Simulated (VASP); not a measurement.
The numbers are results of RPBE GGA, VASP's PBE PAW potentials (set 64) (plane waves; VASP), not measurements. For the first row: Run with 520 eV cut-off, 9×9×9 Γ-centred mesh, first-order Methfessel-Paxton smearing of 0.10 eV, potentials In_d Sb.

| system | energy (eV/atom) |
|---|---|
| InSb (zinc blende) | -3.1492 |
| In atom | -0.2761 |
| Sb atom | -1.5254 |

Atoms are spin-polarised in a large box without symmetry, with the spin fixed by Hund's rule, and may not be in the lowest state of each functional; no zero-point energy is added.  Spin-orbit coupling is left out, which shifts such energies by up to tenths of an eV for the heavy elements here.

Q: What is the cohesive energy per atom of InSb?

A: The references average (1×(-0.2761) + 1×(-1.5254))/2 = -0.9008 eV, so the cohesive energy is -0.9008 − (-3.1492) = 2.248 eV/atom. Measured: 2.810 eV/atom at 0 K (as given by Daniel Mejia-Rodriguez et al., Physical Review B (2018), arXiv:1807.09216; static lattice: zero-point vibration energy added).
